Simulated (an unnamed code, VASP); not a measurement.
# Cu2O (Cuprite) in two plane-wave programs

One calculation is typed for both programs; each brings its own data sets. How far apart do they land? The structure shown comes from an earlier run, which isn't shown and may have moved the atoms alone.

Calculated with the unnamed code; plane waves, with VASP 6.6.1 beside it; LDA.

## Step 1: Starting point

It takes space group Pn-3m (No. 224, cubic). The conventional cell has a = 4.146 Å, b = 4.146 Å, c = 4.146 Å, α = 90.00°, β = 90.00°, γ = 90.00°. Nearest to Cu lie 2 O at 1.80 Å. Nearest to O lie 4 Cu at 1.80 Å. Farther neighbours and most contacts between anions are not listed.

Coordinates:

```cif
data_structure
_symmetry_space_group_name_H-M 'Pn-3m:1'
_symmetry_Int_Tables_number 224
_cell_length_a 4.1461
_cell_length_b 4.1461
_cell_length_c 4.1461
_cell_angle_alpha 90.000
_cell_angle_beta 90.000
_cell_angle_gamma 90.000
_cell_volume 71.27
loop_
_atom_site_label
_atom_site_type_symbol
_atom_site_symmetry_multiplicity
_atom_site_Wyckoff_symbol
_atom_site_fract_x
_atom_site_fract_y
_atom_site_fract_z
_atom_site_occupancy
Cu1 Cu 4 b 0.25000 0.25000 0.25000 1
O1 O 2 a 0.00000 0.00000 0.00000 1
```

## Step 2: unnamed code: elastic constants, LDA

The unnamed code runs on its default PAW (the set named soft_2) files.

Elastic constants are differences of stresses under small strains, so they test the stress and the mesh.

input.yaml

```yaml
crystal:
  lattice:
    - [4.1461434927, 0.0, 0.0]
    - [0.0, 4.1461434927, 0.0]
    - [0.0, 0.0, 4.1461434927]
  atoms:
    - { symbol: Cu, position: [0.25, 0.25, 0.25] }
    - { symbol: Cu, position: [0.25, 0.75, 0.75] }
    - { symbol: Cu, position: [0.75, 0.75, 0.25] }
    - { symbol: Cu, position: [0.75, 0.25, 0.75] }
    - { symbol: O, position: [0.0, 0.0, 0.0] }
    - { symbol: O, position: [0.5, 0.5, 0.5] }
kpoints:
  mp_grid: { grid: [8, 8, 8] }
hamiltonian:
  xc: lda
scf:
  occupations: { method: gaussian, width: 0.02 }
output:
  forces: true
  stress: true
  eigenvalues: true
elastic:
  mode: relaxed_ion
  stencil: two_point
```

Command:

```bash
> dft run input.yaml --threads 4 --pin off --max-ram 16384MiB --backend cpu --events-out ev --progress --plain --runs-dir out
```

Numbers of over 12 decimals in the logs are rounded to 6 here.

What it wrote:

```text
Engine: dft, aarch64-unknown-linux-gnu
Pseudopotentials: kind: paw
Pseudopotential: Cu, paw, valence charge 19, recommended cutoff 420 eV (normal), Cu.paw
Pseudopotential: O, paw, valence charge 6, recommended cutoff 420 eV (normal), O.paw
Functional definition: SPW92
  exchange = slater_x
  correlation = pw_c
Crystal: 6 atoms, lattice volume = 71.274 Å³
Basis set: ecut = 420 eV, 1365 PW (Γ)
Bands: 53, of which v1, the nominal top of the filled ones, is band 44 counted from 1 (43 counted from 0)
Symmetry: 48 space group operations
Space group: Pn-3m (ITA 224), of the structure as read, at distance tolerance 4.1e-5 Å
k-points: 35 of 512
Non-local potential: Cu, projectors of the file, l = 0: 3, l = 1: 2, l = 2: 3, l = 3: 1
Non-local potential: O, projectors of the file, l = 0: 2, l = 1: 2, l = 2: 1
PAW form: soft (Blöchl's): semilocal exchange-correlation on the pseudo side does not see the compensation charge
PAW frozen core: Cu, regenerated for the run's functional, and the local potential with it (the file was generated under x = pbe(κ = 0.804, μ = 0.219515), c = pbe(β = 0.066725))
PAW frozen core: O, regenerated for the run's functional, and the local potential with it (the file was generated under x = pbe(κ = 0.804, μ = 0.219515), c = pbe(β = 0.066725))
PAW one-centre angular grid: Cu, 590 points (default); XC on 64 Gauss nodes
PAW one-centre angular grid: O, 110 points (default); XC on 64 Gauss nodes
Initial density: superposition of atomic densities (neutral atoms: chi_scale 0, normalization atom), corrected by the library's trained network
Initial wavefunctions: pseudopotential atomic-orbital guess
Functional: x = slater, c = lda
SCF iter   1: F=—  HF=-27330.667828 eV  |F-HF|=—  |Δ(HF+E_count)|=         —  Δρ=2.41e-2  dr2=2.46e-1  ethr=1.77e-3  ⟨swp⟩=6.3  Hψ=6492  notcnv=0  defer=4
preconditioner: auto → Resta (q_TF=auto, 2.826 Å⁻¹)  ε∞=10.9  [insulator: Δε(μ)=0.695 eV  Ē_g=10.461 eV  σ=0.020 eV  W_gap=1.00  n_scr=26 (ndim 8)  ℏωp=32.9 eV  f_vac=0.013  D(μ)=0.00/eV (n_scr^D=0)  ε∞_Penn≈10.9]
SCF iter   2: F=—  HF=-27330.627112 eV  |F-HF|=—  |Δ(HF+E_count)|=   4.07e-2  Δρ=1.12e-2  dr2=5.32e-2  ethr=2.79e-4  ⟨swp⟩=2.1  Hψ=3261  notcnv=0  defer=105
SCF iter   3: F=—  HF=-27330.607299 eV  |F-HF|=—  |Δ(HF+E_count)|=   1.98e-2  Δρ=5.19e-3  dr2=9.36e-3  ethr=6.05e-5  ⟨swp⟩=2.7  Hψ=3228  notcnv=0  defer=105
SCF iter   4: F=—  HF=-27330.605504 eV  |F-HF|=—  |Δ(HF+E_count)|=   1.79e-3  Δρ=1.88e-3  dr2=1.27e-3  ethr=1.06e-5  ⟨swp⟩=2.4  Hψ=2563  notcnv=0  defer=105
SCF iter   5: F=—  HF=-27330.605137 eV  |F-HF|=—  |Δ(HF+E_count)|=   3.67e-4  Δρ=3.31e-4  dr2=6.01e-5  ethr=1.45e-6  ⟨swp⟩=2.4  Hψ=2487  notcnv=0  defer=105
SCF iter   6: F=—  HF=-27330.605126 eV  |F-HF|=—  |Δ(HF+E_count)|=   1.10e-5  Δρ=7.56e-5  dr2=1.94e-6  ethr=6.83e-8  ⟨swp⟩=2.0  Hψ=2611  notcnv=0  defer=105
SCF iter   7: F=—  HF=-27330.605125 eV  |F-HF|=—  |Δ(HF+E_count)|=   2.61e-7  Δρ=3.38e-5  dr2=4.53e-7  ethr=2.20e-9  ⟨swp⟩=2.1  Hψ=2679  notcnv=0  defer=105
SCF iter   8: F=—  HF=-27330.605125 eV  |F-HF|=—  |Δ(HF+E_count)|=   1.28e-8  Δρ=3.39e-6  dr2=7.64e-9  ethr=5.15e-10  ⟨swp⟩=2.0  Hψ=2681  notcnv=0  defer=105
SCF iter   9: F=—  HF=-27330.605125 eV  |F-HF|=—  |Δ(HF+E_count)|=  1.09e-10  Δρ=8.69e-7  dr2=4.68e-10  ethr=8.68e-12  ⟨swp⟩=2.7  Hψ=2825  notcnv=0  defer=105
SCF iter  10: F=—  HF=-27330.605125 eV  |F-HF|=—  |Δ(HF+E_count)|=  1.46e-11  Δρ=1.15e-7  dr2=9.01e-12  ethr=5.31e-13 (applied; sched 1.00e-12)  ⟨swp⟩=1.3  Hψ=1836  notcnv=0  defer=105
[...]
SCF 1 converged in 14 iterations: F = -27330.605125 eV  dr2 = 3.22e-15
  greatest PAW one-centre occupation: 1.000 electrons in one spin orbital (limit 2), on the Cu atom at site 2 (counted from 0), in its partial waves of l = 0
Crystal: 6 atoms, lattice volume = 71.132 Å³
Basis set: ecut = 420 eV, 1357 PW (Γ)
Symmetry: 16 space group operations
k-points: 75 of 512
Initial density: handed on by an earlier stage of this run
Initial wavefunctions: those handed on with the density
[...]
SCF 8 converged in 14 iterations: F = -27330.605101 eV  dr2 = 7.00e-14
  greatest PAW one-centre occupation: 1.000 electrons in one spin orbital (limit 2), on the Cu atom at site 1 (counted from 0), in its partial waves of l = 0
relax step   1: F+E_penalty+E_count = -27330.60510088 eV  Δ(F+E_penalty+E_count) = +0.000e0 eV  max|allowed force component| = 3.928e-2 eV/Å  Δτ_max = 0.0000 Å  (14 SCF iters, accepted)
[...]
SCF iter   8: F=—  HF=-27330.605180 eV  |F-HF|=—  |Δ(HF+E_count)|=  5.82e-10  Δρ=1.89e-6  dr2=1.37e-9  ethr=4.24e-12  ⟨swp⟩=2.2  Hψ=8695  notcnv=0  defer=287
SCF iter   9: F=—  HF=-27330.605180 eV  |F-HF|=—  |Δ(HF+E_count)|=  3.49e-10  Δρ=4.43e-7  dr2=8.08e-11  ethr=1.56e-12  ⟨swp⟩=2.0  Hψ=7307  notcnv=0  defer=287
SCF iter  10: F=—  HF=-27330.605180 eV  |F-HF|=—  |Δ(HF+E_count)|=  1.09e-11  Δρ=1.48e-7  dr2=1.01e-11  ethr=9.18e-14 (applied; sched 1.00e-12)  ⟨swp⟩=2.2  Hψ=7929  notcnv=0  defer=315
SCF iter  11: F=—  HF=-27330.605180 eV  |F-HF|=—  |Δ(HF+E_count)|=  3.64e-12  Δρ=7.16e-8  dr2=2.27e-12  ethr=1.15e-14 (applied; sched 1.00e-12)  ⟨swp⟩=2.0  Hψ=7372  notcnv=0  defer=316
SCF iter  12: F=—  HF=-27330.605180 eV  |F-HF|=—  |Δ(HF+E_count)|=    0.00e0  Δρ=3.70e-8  dr2=8.09e-13  ethr=2.58e-15 (applied; sched 1.00e-12)  ⟨swp⟩=2.0  Hψ=9210  notcnv=0  defer=316
SCF iter  13: F=—  HF=-27330.605180 eV  |F-HF|=—  |Δ(HF+E_count)|=    0.00e0  Δρ=1.28e-8  dr2=1.01e-13  ethr=9.19e-16 (applied; sched 1.00e-12)  ⟨swp⟩=1.2  Hψ=5303  notcnv=0  defer=316
SCF iter  14: F=-27330.605180 eV  HF=-27330.605180 eV  |F-HF|=3.64e-12  |Δ(HF+E_count)|=  3.64e-12  Δρ=2.25e-9  dr2=3.24e-15  ethr=1.00e-12  ⟨swp⟩=3.0  Hψ=14673  notcnv=0
SCF 9 converged in 14 iterations: F = -27330.605180 eV  dr2 = 3.24e-15
relax step   2: F+E_penalty+E_count = -27330.60518019 eV  Δ(F+E_penalty+E_count) = -7.931e-5 eV  max|allowed force component| = 8.888e-8 eV/Å  Δτ_max = 0.0020 Å  (14 SCF iters, accepted)
iter 1 solved again at ethr=1.00e-12 eV; its pass at ethr=3.10e-3 eV (dr2=3.37e-15 eV) is discarded
SCF iter   1: F=—  HF=-27330.605180 eV  |F-HF|=—  |Δ(HF+E_count)|=         —  Δρ=2.25e-9  dr2=3.23e-15  ethr=1.00e-12  ⟨swp⟩=2.1  Hψ=21896  notcnv=0
SCF iter   2: F=-27330.605180 eV  HF=-27330.605180 eV  |F-HF|=3.64e-12  |Δ(HF+E_count)|=  7.28e-12  Δρ=2.72e-9  dr2=2.75e-15  ethr=1.00e-12  ⟨swp⟩=4.2  Hψ=19186  notcnv=0
SCF 10 converged in 2 iterations: F = -27330.605180 eV  dr2 = 2.75e-15
SCF converged after 14 iterations
Free energy (F): -27330.605125 eV
Harris-Foulkes:  -27330.605125 eV  (|F-HF|=0.00e0)
Internal energy: -27330.605125 eV  (E = F + TS)
E sigma→0 (E₀):  -27330.605125 eV
Fermi energy:    12.389845 eV
--- Per-component energies (eV) ---
  E_band       = -1753.591118
  E_kinetic    = 1549.683869
  E_local      = -19173.120699  (includes V_loc(G=0)·N_el)
  E_nonlocal   = 1692.171968
  E_hartree    = 8357.654551
  E_xc         = -496.851143
  E_vxc        = -642.773055  (∫ρ·V_xc dr)
  E_paw        = -6675.480846  (= ΣΔE_a)
  E_vpaw       = -1894.868325  (= ΣTr[D̂ρ^β])
  E_aug_tail   = 0.006023  (compensation charges beyond the density's cutoff)
  E_ewald      = -12586.661333
  E_core_change = 1.992483  (= ΣΔE_core)
  E_smearing   = -0.000000  (= −TS)
  E_closure    = -0.000000  (closes the sum)
  Σ components = -27330.605125   (vs F -27330.605125, Δ=0.00e0)
--- Forces (eV/Å), atoms counted from 1 ---
  atom   1  Cu     0.00000000     0.00000000     0.00000000
  atom   2  Cu     0.00000000    -0.00000000    -0.00000000
  atom   3  Cu     0.00000000    -0.00000000    -0.00000000
  atom   4  Cu     0.00000000     0.00000000     0.00000000
  atom   5  O     -0.00000000     0.00000000     0.00000000
  atom   6  O     -0.00000000     0.00000000     0.00000000
  max |Σ_I F_I| component: 2.54e-17 eV/Å
--- Stress (GPa, compression-positive) ---
        2.215362       0.000000       0.000000
        0.000000       2.215362       0.000000
        0.000000       0.000000       2.215362
  P = ⅓ Tr σ = 2.2154 GPa (22.154 kbar)
--- Band table (eV; the first three rows and the last of 35) ---
  k-point 0: bands = [... 40 lower, 10.2632, 12.0158, 12.0158, 12.0158, 12.7633, 12.9268, 12.9268, 20.3656, ... 5 higher]
  k-point 1: bands = [... 40 lower, 10.2454, 11.2692, 11.9709, 11.9709, 12.9018, 13.2161, 13.7342, 20.0114, ... 5 higher]
  k-point 2: bands = [... 40 lower, 10.2698, 10.4073, 11.8421, 11.8421, 13.2959, 13.9520, 14.6285, 19.0944, ... 5 higher]
  k-point 34: bands = [... 40 lower, 10.9204, 11.3783, 11.3783, 11.3783, 14.3030, 14.3030, 14.3030, 17.1538, ... 5 higher]
--- Elastic constants: 2 strain directions × 2 members + reference (group order 48) ---
  dense FFT box of the reference and of every strained cell: 30×30×30
  strains applied: 11, 23; error gains: componentwise 1.00 (the most a stress slope's error grows in a printed constant), spectral 1.73 (1 for all six strains in a standard setting)
  C = ∂σ_k/∂η_j (tension-positive GPa; Voigt order 11 22 33 23 13 12):
       168.280    152.777    152.777     -0.000     -0.000     -0.000
       152.777    168.280    152.777     -0.000     -0.000     -0.000
       152.777    152.777    168.280     -0.000     -0.000     -0.000
         0.000     -0.000      0.000      0.754     -0.000      0.000
        -0.000     -0.000      0.000      0.000      0.754     -0.000
        -0.000      0.000     -0.000      0.000      0.000      0.754
  reference stress σ⁰ (GPa):     -2.215     -2.215     -2.215     -0.000     -0.000     -0.000
  C* (energy form; C + prestress term) asymmetry max|C*_kj − C*_jk| = 2.842e-14 GPa — a small one proves nothing (zero by symmetry where the batch's group is 432, −43m or m−3m); a large one is finite-difference/SCF noise where every solve meets its electron count
  moduli (Voigt/Reuss/Hill, GPa): K = 157.94/157.94/157.94   G = 3.55/1.18/2.37   E = 7.07   ν = 0.493
  mechanically stable: yes (min eigenvalue of sym C = 0.75 GPa)
  strain η (Voigt 11):  stress-route row diagonal C_11 = 168.28 GPa, energy-path curvature d²(F+E_count+ΔE)/dδ²/Ω₀ = 168.66 GPa
         δ    σ_11 (GPa)             F (eV)   n_scf  n_hpsi   n_pw
    -2.000e-3      -2.5532      -27330.6030842      10   73908   1406   relax 0 steps, max|allowed force component| 5.67e-17 eV/Å
     2.000e-3      -1.8801      -27330.6069718       7   52907   1416   relax 0 steps, max|allowed force component| 5.09e-17 eV/Å
  strain η (Voigt 23):  stress-route row diagonal C_44 = 0.75 GPa, energy-path curvature d²(F+E_count+ΔE)/dδ²/Ω₀ = 2.47 GPa
         δ    σ_23 (GPa)             F (eV)   n_scf  n_hpsi   n_pw
    -2.000e-3      -0.0015      -27330.6051802       2   43452   1406   relax 3 steps, max|allowed force component| 4.16e-7 eV/Å
     2.000e-3       0.0015      -27330.6051802       2   42762   1406   relax 2 steps, max|allowed force component| 8.89e-8 eV/Å
```

Run time: 43 s. Hardware: 4 threads of Arm Neoverse V2, shared host; peak memory 0.62 GiB.

The column dr2 measures how far the density is from self-consistency, as an energy; F and HF (Harris–Foulkes) agree once it is small.

(Continued in part 2 of 2.)

[Lines on the potential files, build, host, timing and source positions are cut from VASP's logs without a mark.]

[Logs are printed without paths, hosts, clocks, repeated set-up lines and the standing remarks that a program may print on its own settings, such as how far it seeks lower states.]

[Hosts, paths, dates, database ids (printed as entryN), source tags and the programs' standing remarks are cut or masked in the printed files.]

[VASP runs that did not converge can be left out without a line of their own.]
